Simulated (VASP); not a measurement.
# Si (I4/mmm) in VASP: a series of runs, part 2 of 2

VASP 6.6.1. The steps go on from the part before.

## Step 4: Single point, PBE+D4

This run uses another cell than the first one, of 14.54 Å³/atom, 1.182 times its volume.

File INCAR:

```
SYSTEM = Si
ALGO = Normal
EDIFF = 1E-6
ENCUT = 500
GGA = PE
GGA_COMPAT = .FALSE.
ISIF = 2
ISMEAR = 0
IVDW = 13
LASPH = .TRUE.
LCHARG = .FALSE.
LREAL = .FALSE.
LWAVE = .FALSE.
NBANDS = 8
NELM = 120
PREC = Accurate
SIGMA = 0.05
```

File KPOINTS:

```
k-points
0
G
  11 11 11
  0 0 0
```

File POSCAR:

```
Si
1.0
   -1.6483090341      1.6483090341      1.3376743609
    1.6483090341     -1.6483090341      1.3376743609
    1.6483090341      1.6483090341     -1.3376743609
Si
1
Direct
    0.0000000000      0.0000000000      0.0000000000
```

Potentials or basis: VASP PAW PBE potentials, release 64 (Si).

The run is started by

```console
cat potpaw_PBE.64/Si/POTCAR > POTCAR
mpirun -np 1 vasp_std > vasp.out
```

OUTCAR:

```text
SYSTEM = Si
   EDIFF = 1E-6
   ENCUT = 500
   GGA = PE
   ISIF = 2
   ISMEAR = 0
   IVDW = 13
   LASPH = .TRUE.
   LREAL = .FALSE.
   NELM = 120
   PREC = Accurate

 ion  position               nearest neighbor table
   1  0.000  0.000  0.000-

  LATTYP: Found a body centered tetragonal cell.
 ALAT       =     3.2966180682
 C/A-ratio  =     0.8115434262

  Lattice vectors:

 A1 = (  -1.6483090341,   1.6483090341,   1.3376743609)
 A2 = (   1.6483090341,  -1.6483090341,   1.3376743609)
 A3 = (   1.6483090341,   1.6483090341,  -1.3376743609)

Analysis of symmetry for initial positions (statically):
=====================================================================
 Subroutine PRICEL returns:
 Original cell was already a primitive cell.

 Routine SETGRP: Setting up the symmetry group for a
 body centered tetragonal supercell.

 Subroutine GETGRP returns: Found 16 space group operations
 (whereof 16 operations were pure point group operations)
 out of a pool of 16 trial point group operations.

The static configuration has the point symmetry D_4h.

Analysis of symmetry for dynamics (positions and initial velocities):
=====================================================================
 Subroutine PRICEL returns:
 Original cell was already a primitive cell.

 Routine SETGRP: Setting up the symmetry group for a
 body centered tetragonal supercell.

 Subroutine GETGRP returns: Found 16 space group operations
 (whereof 16 operations were pure point group operations)
 out of a pool of 16 trial point group operations.

The dynamic configuration has the point symmetry D_4h.

 Subroutine INISYM returns: Found 16 space group operations
 (whereof 16 operations are pure point group operations),
 and found     1 'primitive' translations

----------------------------------------------------------------------------------------

                                     Primitive cell

  volume of cell :      14.5374

  direct lattice vectors                    reciprocal lattice vectors
    -1.648309034  1.648309034  1.337674361     0.000000000  0.303341176  0.373783048
     1.648309034 -1.648309034  1.337674361     0.303341176  0.000000000  0.373783048
     1.648309034  1.648309034 -1.337674361     0.303341176  0.303341176  0.000000000

  length of vectors
     2.687604517  2.687604517  2.687604517     0.481383045  0.481383045  0.428989204

  position of ions in fractional coordinates (direct lattice)
     0.000000000  0.000000000  0.000000000

  ion indices of the primitive-cell ions
   primitive index   ion index
                 1           1

----------------------------------------------------------------------------------------

 KPOINTS: k-points

Automatic generation of k-mesh.
 Grid dimensions read from file:
 generate k-points for:   11   11   11

 Generating k-lattice:

  Cartesian coordinates                     Fractional coordinates (reciprocal lattice)
     0.000000000  0.027576471  0.033980277     0.090909091  0.000000000  0.000000000
     0.027576471  0.000000000  0.033980277     0.000000000  0.090909091  0.000000000
     0.027576471  0.027576471  0.000000000     0.000000000  0.000000000  0.090909091

  Length of vectors
     0.043762095  0.043762095  0.038999019

  Shift w.r.t. Gamma in fractional coordinates (k-lattice)
     0.000000000  0.000000000  0.000000000

 Subroutine IBZKPT returns following result:
 ===========================================

 Found    126 irreducible k-points:

 Following reciprocal coordinates:
            Coordinates               Weight
  0.000000  0.000000  0.000000      1.000000
  0.090909  0.000000  0.000000      8.000000
  0.181818  0.000000  0.000000      8.000000
  0.272727  0.000000  0.000000      8.000000
  0.363636 -0.000000  0.000000      8.000000
  0.454545 -0.000000  0.000000      8.000000
[... 16 lines left out ...]
 -0.272727  0.181818  0.000000     16.000000
 -0.181818  0.181818  0.000000      4.000000
 [... further k-points ...]
   k-points           NKPTS =    126   k-points in BZ     NKDIM =    126   number of bands    NBANDS=      8
   number of dos      NEDOS =    301   number of ions     NIONS =      1
   total plane-waves  NPLWV =   8000
   dimension x,y,z NGX =    20 NGY =   20 NGZ =   20
   dimension x,y,z NGXF=    40 NGYF=   40 NGZF=   40
   ions per type =               1
   NGX,Y,Z   is equivalent  to a cutoff of  12.37, 12.37, 12.37 a.u.
   NGXF,Y,Z  is equivalent  to a cutoff of  24.74, 24.74, 24.74 a.u.
 SYSTEM =  Si
   PREC   = accura    normal or accurate (medium, high low for compatibility)
   ISTART =      0    job   : 0-new  1-cont  2-samecut
   ICHARG =      2    charge: 1-file 2-atom 10-const
   ISPIN  =      1    spin polarized calculation?
   LNONCOLLINEAR =      F non collinear calculations
   LSORBIT =      F    spin-orbit coupling
   LASPH  =      T    aspherical Exc in radial PAW
   ENCUT  =  500.0 eV  36.75 Ry    6.06 a.u.   4.90  4.90  4.90*2*pi/ulx,y,z
   NELM   =    120;   NELMIN=  2; NELMDL= -5     # of ELM steps
   EDIFF  = 0.1E-05   stopping-criterion for ELM
   LREAL  =      F    real-space projection
   EDIFFG = 0.1E-04   stopping-criterion for IOM
   NSW    =      0    number of steps for IOM
   IBRION =     -1    ionic relax: 0-MD 1-quasi-New 2-CG
   NFREE  =      0    steps in history (QN), initial steepest desc. (CG)
   ISIF   =      2    stress and relaxation
   ISYM   =      2    0-nonsym 1-usesym 2-fastsym
   POTIM  = 0.5000    time-step for ionic-motion
   TEBEG  =    0.0;   TEEND  =   0.0 temperature during run
   PSTRESS=    0.0 pullay stress
   NELECT =       4.0000    total number of electrons
   NUPDOWN=      -1.0000    fix difference up-down
   EMIN   =  10.00;   EMAX   =-10.00  energy-range for DOS
   EFERMI =   0.00;   METHOD = LEGACY
   ISMEAR =     0;   SIGMA  =   0.05  broadening in eV -4-tet -1-fermi 0-gaus
   EFERMI_NEDOS =   21; number of points for ismear=-14 and -15
   IALGO  =     38    algorithm
   IMIX   =      4    mixing-type and parameters
     AMIX     =   0.40;   BMIX     =  1.00
     AMIX_MAG =   1.60;   BMIX_MAG =  1.00
  volume/ion in A,a.u.               =      14.54        98.10
  Fermi-wavevector in a.u.,A,eV,Ry     =   1.064794  2.012169 15.426099  1.133786
  Thomas-Fermi vector in A             =   2.200324
   LORBIT       =      0    0 simple, 1 ext, 2 COOP (PROOUT), +10 PAW based schemes
   GGA     = PE    functional components
   LHFCALC =     F    Hartree Fock is set to
   AEXX    =    0.0000 exact exchange contribution
   IVDW    =    13    specifies the selected vdW correction
   LEPSILON=     F    determine dielectric tensor
   LRPA    =     F    only Hartree local field effects (RPA)
 non-spin polarized calculation
 Gauss-broadening in eV      SIGMA  =   0.05
  energy-cutoff  :      500.00
  volume of cell :       14.54
 maximum number of plane-waves:       381
   NGX =  9   NGY =  9   NGZ =  9

 number of electron       4.0000000 magnetization

 Free energy of the ion-electron system (eV)
  ---------------------------------------------------
  ext. energy  EPLUGINS =         0.00000000
  ---------------------------------------------------
  free energy    TOTEN  =        -4.93341123 eV

  energy without entropy =       -4.93280115  energy(sigma->0) =       -4.93310619

 E-fermi :  10.0661     XC(G=0): -11.1646

 val. band max:       10.0640222243   @ k =  -0.2727   0.2727   0.1818
 cond. band min:      10.0917752789   @ k =  -0.1818  -0.2727   0.0909
 fundamental gap:      0.0277530546
 Fermi energy:        10.0660715189

 k-point     1 :       0.0000    0.0000    0.0000
  band No.  band energies     occupation
      1      -4.3247      2.00000
      2      19.5480      0.00000
      3      19.8249      0.00000
      4      19.8249      0.00000
      5      22.8801      0.00000
      6      23.3786      0.00000
      7      25.0630      0.00000
      8      25.0630      0.00000
[... 243 lines left out ...]
 k-point    24 :      -0.1818    0.1818    0.0000
  band No.  band energies     occupation
      1      -3.4472      2.00000
      2      12.7667      0.00000
      3      20.3120      0.00000
      4      20.9018      0.00000
      5      22.0166      0.00000
      6      23.5586      0.00000
      7      24.4669      0.00000
      8      26.8322      0.00000

 [... further k-points ...]

------------------------ aborting loop because EDIFF is reached ----------------------------------------

  DFT-D4 for vdW energy calculation

  Edisp (eV):   -0.44005

  FORCE on cell =-STRESS in cart. coord.  units (eV):
  Direction    XX          YY          ZZ          XY          YZ          ZX
  --------------------------------------------------------------------------------------
  -------------------------------------------------------------------------------------
  Total      -0.44705    -0.44705    -0.37801     0.00000    -0.00000     0.00000
  in kB     -49.26945   -49.26945   -41.66101     0.00000    -0.00000     0.00000
  external pressure =      -46.73 kB  Pullay stress =        0.00 kB

 VOLUME and BASIS-vectors are now :
 -----------------------------------------------------------------------------
  energy-cutoff  :      500.00
  volume of cell :       14.54
      direct lattice vectors                 reciprocal lattice vectors
    -1.648309034  1.648309034  1.337674361     0.000000000  0.303341176  0.373783048
     1.648309034 -1.648309034  1.337674361     0.303341176  0.000000000  0.373783048
     1.648309034  1.648309034 -1.337674361     0.303341176  0.303341176  0.000000000

 POSITION                                       TOTAL-FORCE (eV/Angst)
 -----------------------------------------------------------------------------------
      0.00000      0.00000      0.00000         0.000000     -0.000000     -0.000000
 -----------------------------------------------------------------------------------
    total drift:                                0.000000     -0.000000     -0.000000

  FREE ENERGIE OF THE ION-ELECTRON SYSTEM (eV)
  ---------------------------------------------------
  free  energy   TOTEN  =        -5.3734591010 eV

  energy  without entropy=       -5.3728490250  energy(sigma->0) =       -5.37315406
```

OSZICAR:

```text
N       E                     dE             d eps       ncg     rms          rms(c)
DAV:   1    -0.240883300503E+01   -0.24088E+01   -0.17466E+03  2120   0.368E+02
DAV:   2    -0.493775537367E+01   -0.25289E+01   -0.24553E+01  2960   0.303E+01
DAV:   3    -0.495061505460E+01   -0.12860E-01   -0.12849E-01  2280   0.233E+00
DAV:   4    -0.495062734018E+01   -0.12286E-04   -0.12285E-04  3288   0.752E-02
DAV:   5    -0.495062734465E+01   -0.44674E-08   -0.49244E-08  2272   0.825E-04    0.270E+00
DAV:   6    -0.493971026323E+01    0.10917E-01   -0.36110E-03  2368   0.265E-01    0.150E+00
DAV:   7    -0.493342689852E+01    0.62834E-02   -0.74143E-03  2352   0.379E-01    0.138E-01
DAV:   8    -0.493341073952E+01    0.16159E-04   -0.33568E-05  3200   0.456E-02    0.106E-02
DAV:   9    -0.493341122897E+01   -0.48945E-06   -0.42675E-07  2272   0.364E-03
   1 F= -.53734591E+01 E0= -.53731541E+01  d E =-.610076E-03
```

stdout:

```text
POSCAR found type information on POSCAR Si
 POSCAR found :  1 types and       1 ions
 scaLAPACK will be used
 LDA part: xc-table for (Slater+PW92), standard interpolation
 POSCAR, INCAR and KPOINTS ok, starting setup
 FFT: planning ... GRIDC
 FFT: planning ... GRID_SOFT
 FFT: planning ... GRID
 WAVECAR not read
 entering main loop
```

Run time: 13 s. Hardware: 1 thread of AMD EPYC 7R13, shared host; peak memory 0.09 GiB.

What came out:

```
Free energy                : -5.3735 eV
Pressure                   : -4.7 GPa
Band gap on the k mesh     : zero (band 2 reaches 19.55 eV, above the bottom of band 3 at 6.97 eV)
Dispersion energy per atom : -0.440 eV
```

Caveat: pairwise dispersion overbinds metals, which lowers pressure and volume.

## Step 5: Single point, PBE+D4

This run uses another cell than the first one, of 15.10 Å³/atom, 1.227 times its volume.

File INCAR:

```
SYSTEM = Si
ALGO = Normal ; EDIFF = 1E-6
ENCUT = 500 ; GGA = PE
GGA_COMPAT = .FALSE. ; ISIF = 2
ISMEAR = 0 ; IVDW = 13
LASPH = .TRUE. ; LCHARG = .TRUE.
LELF = .TRUE. ; LREAL = .FALSE.
LVHAR = .TRUE. ; LWAVE = .FALSE.
NBANDS = 8 ; NELM = 120
PREC = Accurate ; SIGMA = 0.05
```

KPOINTS is that of step 4.

File POSCAR:

```
Si
1.0
   -1.6691759206      1.6691759206      1.3546087454
    1.6691759206     -1.6691759206      1.3546087454
    1.6691759206      1.6691759206     -1.3546087454
Si
1
Direct
    0.0000000000      0.0000000000      0.0000000000
```

Potentials or basis: VASP PAW PBE potentials, release 64 (Si).

The run is started by

```console
cat potpaw_PBE.64/Si/POTCAR > POTCAR
mpirun -np 1 vasp_std > vasp.out
```

OUTCAR:

```text
SYSTEM = Si
   EDIFF = 1E-6
   ENCUT = 500
   GGA = PE
   ISIF = 2
   ISMEAR = 0
   IVDW = 13
   LASPH = .TRUE.
   LREAL = .FALSE.
   NELM = 120
   PREC = Accurate

 ion  position               nearest neighbor table
   1  0.000  0.000  0.000-

  LATTYP: Found a body centered tetragonal cell.
 ALAT       =     3.3383518412
 C/A-ratio  =     0.8115434261

  Lattice vectors:

 A1 = (  -1.6691759206,   1.6691759206,   1.3546087454)
 A2 = (   1.6691759206,  -1.6691759206,   1.3546087454)
 A3 = (   1.6691759206,   1.6691759206,  -1.3546087454)

Analysis of symmetry for initial positions (statically):
=====================================================================
 Subroutine PRICEL returns:
 Original cell was already a primitive cell.

 Routine SETGRP: Setting up the symmetry group for a
 body centered tetragonal supercell.

 Subroutine GETGRP returns: Found 16 space group operations
 (whereof 16 operations were pure point group operations)
 out of a pool of 16 trial point group operations.

The static configuration has the point symmetry D_4h.

Analysis of symmetry for dynamics (positions and initial velocities):
=====================================================================
 Subroutine PRICEL returns:
 Original cell was already a primitive cell.

 Routine SETGRP: Setting up the symmetry group for a
 body centered tetragonal supercell.

 Subroutine GETGRP returns: Found 16 space group operations
 (whereof 16 operations were pure point group operations)
 out of a pool of 16 trial point group operations.

The dynamic configuration has the point symmetry D_4h.

 Subroutine INISYM returns: Found 16 space group operations
 (whereof 16 operations are pure point group operations),
 and found     1 'primitive' translations

----------------------------------------------------------------------------------------

                                     Primitive cell

  volume of cell :      15.0966

[... 108 lines left out ...]
  Fermi-wavevector in a.u.,A,eV,Ry     =   1.051483  1.987014 15.042817  1.105616
  Thomas-Fermi vector in A             =   2.186528
   LORBIT       =      0    0 simple, 1 ext, 2 COOP (PROOUT), +10 PAW based schemes
   GGA     = PE    functional components
   LHFCALC =     F    Hartree Fock is set to
   AEXX    =    0.0000 exact exchange contribution
   IVDW    =    13    specifies the selected vdW correction
   LEPSILON=     F    determine dielectric tensor
   LRPA    =     F    only Hartree local field effects (RPA)
 non-spin polarized calculation
 Gauss-broadening in eV      SIGMA  =   0.05
  energy-cutoff  :      500.00
  volume of cell :       15.10
 maximum number of plane-waves:       394
   NGX =  9   NGY =  9   NGZ =  9

 number of electron       4.0000001 magnetization

 Free energy of the ion-electron system (eV)
  ---------------------------------------------------
  ext. energy  EPLUGINS =         0.00000000
  ---------------------------------------------------
  free energy    TOTEN  =        -4.92779544 eV

  energy without entropy =       -4.92723908  energy(sigma->0) =       -4.92751726

 E-fermi :   9.5338     XC(G=0): -11.0123

 val. band max:        9.5188560748   @ k =  -0.3636   0.1818   0.0909
 cond. band min:       9.5577453173   @ k =  -0.1818  -0.2727   0.0909
 fundamental gap:      0.0388892425
 Fermi energy:         9.5337589403

 k-point     1 :       0.0000    0.0000    0.0000
  band No.  band energies     occupation
      1      -4.4713      2.00000
      2      18.9605      0.00000
      3      18.9605      0.00000
      4      18.9787      0.00000
      5      22.2139      0.00000
      6      22.3168      0.00000
      7      24.3395      0.00000
      8      24.3395      0.00000
[... 243 lines left out ...]
 k-point    24 :      -0.1818    0.1818    0.0000
  band No.  band energies     occupation
      1      -3.6168      2.00000
      2      12.2200      0.00000
      3      19.4219      0.00000
      4      20.0180      0.00000
      5      21.3818      0.00000
      6      22.8833      0.00000
      7      23.5874      0.00000
      8      26.0846      0.00000

 [... further k-points ...]

------------------------ aborting loop because EDIFF is reached ----------------------------------------

  DFT-D4 for vdW energy calculation

  Edisp (eV):   -0.42480

  FORCE on cell =-STRESS in cart. coord.  units (eV):
  Direction    XX          YY          ZZ          XY          YZ          ZX
  --------------------------------------------------------------------------------------
  -------------------------------------------------------------------------------------
  Total      -0.68366    -0.68366    -0.67545     0.00000     0.00000     0.00000
  in kB     -72.55637   -72.55637   -71.68430     0.00000     0.00000     0.00000
  external pressure =      -72.27 kB  Pullay stress =        0.00 kB

 VOLUME and BASIS-vectors are now :
 -----------------------------------------------------------------------------
  energy-cutoff  :      500.00
  volume of cell :       15.10
      direct lattice vectors                 reciprocal lattice vectors
    -1.669175921  1.669175921  1.354608745     0.000000000  0.299549013  0.369110270
     1.669175921 -1.669175921  1.354608745     0.299549013  0.000000000  0.369110270
     1.669175921  1.669175921 -1.354608745     0.299549013  0.299549013  0.000000000

 POSITION                                       TOTAL-FORCE (eV/Angst)
 -----------------------------------------------------------------------------------
      0.00000      0.00000      0.00000         0.000000     -0.000000      0.000000
 -----------------------------------------------------------------------------------
    total drift:                                0.000000      0.000000      0.000000

  FREE ENERGIE OF THE ION-ELECTRON SYSTEM (eV)
  ---------------------------------------------------
  free  energy   TOTEN  =        -5.3525958373 eV

  energy  without entropy=       -5.3520394779  energy(sigma->0) =       -5.35231766
```

stdout:

```text
POSCAR found type information on POSCAR Si
 POSCAR found :  1 types and       1 ions
 scaLAPACK will be used
 LDA part: xc-table for (Slater+PW92), standard interpolation
 POSCAR, INCAR and KPOINTS ok, starting setup
 FFT: planning ... GRIDC
 FFT: planning ... GRID_SOFT
 FFT: planning ... GRID
 WAVECAR not read
 entering main loop
```

It took 16 s on 1 thread of AMD EPYC 7R13, shared host; peak memory 0.09 GiB.

What came out:

```
Free energy                : -5.3526 eV
Pressure                   : -7.2 GPa
Band gap on the k mesh     : zero (band 2 reaches 18.96 eV, above the bottom of band 3 at 6.60 eV)
Dispersion energy per atom : -0.425 eV
```

Stress tensor (GPa, compression positive):
```
-7.26  0.00  0.00
 0.00 -7.26  0.00
 0.00  0.00 -7.17
```

Levels at points of the mesh, in eV from the Fermi level:
| k point | band 1 | band 2 | band 3 | band 4 | band 5 | band 6 |
| --- | --- | --- | --- | --- | --- | --- |
| (0.00, 0.00, 0.00) | -14.01 | 9.43 | 9.43 | 9.44 | 12.68 | 12.78 |

Caveat: pairwise dispersion overbinds metals, which lowers pressure and volume.

## Step 6: Overview

| cell | gap on the mesh (eV) | pressure (GPa) |
| --- | --- | --- |
| a = 2.542 Å, angles 104.3, 104.3, 120.3°, 1 atom | none | 15.3 |
| a = 2.617 Å, angles 104.3, 104.3, 120.3°, 1 atom | none | 2.9 |
| a = 2.688 Å, angles 104.3, 104.3, 120.3°, 1 atom | none | -4.7 |
| a = 2.722 Å, angles 104.3, 104.3, 120.3°, 1 atom | none | -7.2 |

Alike in all rows: task single point; level PBE+D4; potentials or basis VASP PAW PBE potentials, release 64 (Si); no spin polarisation; k mesh 11 × 11 × 11; cutoff (eV) 500; smearing gaussian 0.05 eV.

Caveats: pairwise dispersion overbinds metals, which lowers pressure and volume.

Total energies depend on the potentials used, so only differences within one code and one set of settings carry meaning.
